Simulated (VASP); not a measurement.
# Sn, density of states at the Fermi level: which settings are enough?

Sn, Fd-3m (no. 227), 2 atoms in the cell. R2SCAN, density of states on a second, denser mesh; PAW potentials Sn_d (PBE set). VASP 6.6.1.

Wanted: states at the Fermi level within 5 %; Fermi level on the dense mesh within 0.02 eV.

States at the Fermi level: still moves by 22.8 % in the last step of the KSPACING_OPT series, so the true value can lie outside the tolerance.

POSCAR:
```
Sn
1.0
    0.0000000000      3.2333428000      3.2333428000
    3.2333428000      0.0000000000      3.2333428000
    3.2333428000      3.2333428000      0.0000000000
Sn
2
Direct
    0.7500000000      0.7500000000      0.7500000000
    0.5000000000      0.5000000000      0.5000000000
```

The series start from KSPACING_OPT: 0.14; k mesh: 7 × 7 × 7; Cutoff ENCUT (eV): 400; NEDOS: 3001; KPOINTS_OPT_MODE: 1. Each series keeps the choices made before it, and each single choice may use up half of a tolerance.

## KSPACING_OPT

| KSPACING_OPT | States at the Fermi level (states/eV/atom) | Fermi level on the dense mesh (eV) | Time (s) |
|---|---|---|---|
| 0.4 | 0.0019 | 5.648 | 39 |
| 0.28 | 0.002 | 5.661 | 68 |
| 0.2 | 0.003 | 5.661 | 74 |
| 0.14 | 0.0048 | 5.674 | 82 |
| 0.1 | 0.0063 | 5.687 | 127 |
| 0.075 | 0.0088 | 5.687 | 242 |
| 0.06 (reference) | 0.0114 | 5.687 | 412 |

## k mesh

| k mesh | States at the Fermi level (states/eV/atom) | Fermi level on the dense mesh (eV) |
|---|---|---|
| 3 × 3 × 3 | 0.0113 | 5.759 |
| 4 × 4 × 4 | 0.0099 | 5.717 |
| 5 × 5 × 5 | 0.0088 | 5.706 |
| 7 × 7 × 7 | 0.0114 | 5.687 |
| 8 × 8 × 8 | 0.0089 | 5.693 |
| 10 × 10 × 10 (reference) | 0.0096 | 5.687 |

## Cutoff ENCUT (eV)

| Cutoff ENCUT (eV) | States at the Fermi level (states/eV/atom) | Fermi level on the dense mesh (eV) |
|---|---|---|
| 250 | 0.0084 | 5.694 |
| 300 | 0.0097 | 5.686 |
| 350 | 0.0091 | 5.690 |
| 400 | 0.0096 | 5.687 |
| 500 | 0.0097 | 5.687 |
| 600 | 0.0097 | 5.687 |
| 750 (reference) | 0.0097 | 5.687 |

## Question

The rows run from the loosest to the tightest. For each series: choose the loosest value from which every tighter one stays within half of the tolerance.

## Answer

- KSPACING_OPT: 0.06, the tightest run, since the next looser one is off by more than half of the tolerance (convergence isn't shown beyond it)
- k mesh: 10 × 10 × 10, the tightest run, since the next looser one is off by more than half of the tolerance (convergence isn't shown beyond it)
- Cutoff ENCUT (eV): 400

## All choices together

| Input | States at the Fermi level (states/eV/atom) | Fermi level on the dense mesh (eV) |
|---|---|---|
| program defaults, k points 0.5 per Å apart (naive) | 0.2039 | 5.751 |
| chosen settings | 0.0096 | 5.687 |
| reference settings throughout | 0.0097 | 5.687 |

The chosen settings stay within the tolerance of the reference run, but the reference itself isn't shown to be converged in: KSPACING_OPT, k mesh, NEDOS.

## The input

INCAR:
```
SYSTEM = Sn
ALGO = Normal ; EDIFF = 1E-6
ENCUT = 400 ; ISMEAR = -5
KPAR = 2 ; KPOINTS_OPT_MODE = 1
KSPACING_OPT = 0.06 ; LASPH = .TRUE.
LCHARG = .FALSE. ; LMIXTAU = .TRUE.
LREAL = .FALSE. ; LWAVE = .FALSE.
METAGGA = R2SCAN ; NBANDS = 23
NEDOS = 3001 ; NELM = 120
PREC = Accurate ; SIGMA = 0.05
```

KPOINTS:
```
Automatic mesh
0
Gamma
  10 10 10
  0 0 0
```

Commands:
```
cat potpaw_PBE.64/Sn_d/POTCAR > POTCAR
mpirun -np 2 vasp_std > vasp.out
```

The chosen input took VASP 6.6.1 426 s on 2 cores (Intel Xeon 6975P-C (Granite Rapids)), a shared host.

## An input that fails: no diagonalisation on the second mesh

It runs to its end, but against the unchanged starting input it is off by 21006 % in the states at the Fermi level, 14.739 eV in the Fermi level on the dense mesh.

Changes against the starting input:
```
- KPOINTS_OPT_MODE = 1
+ KPOINTS_OPT_MODE = 0
```
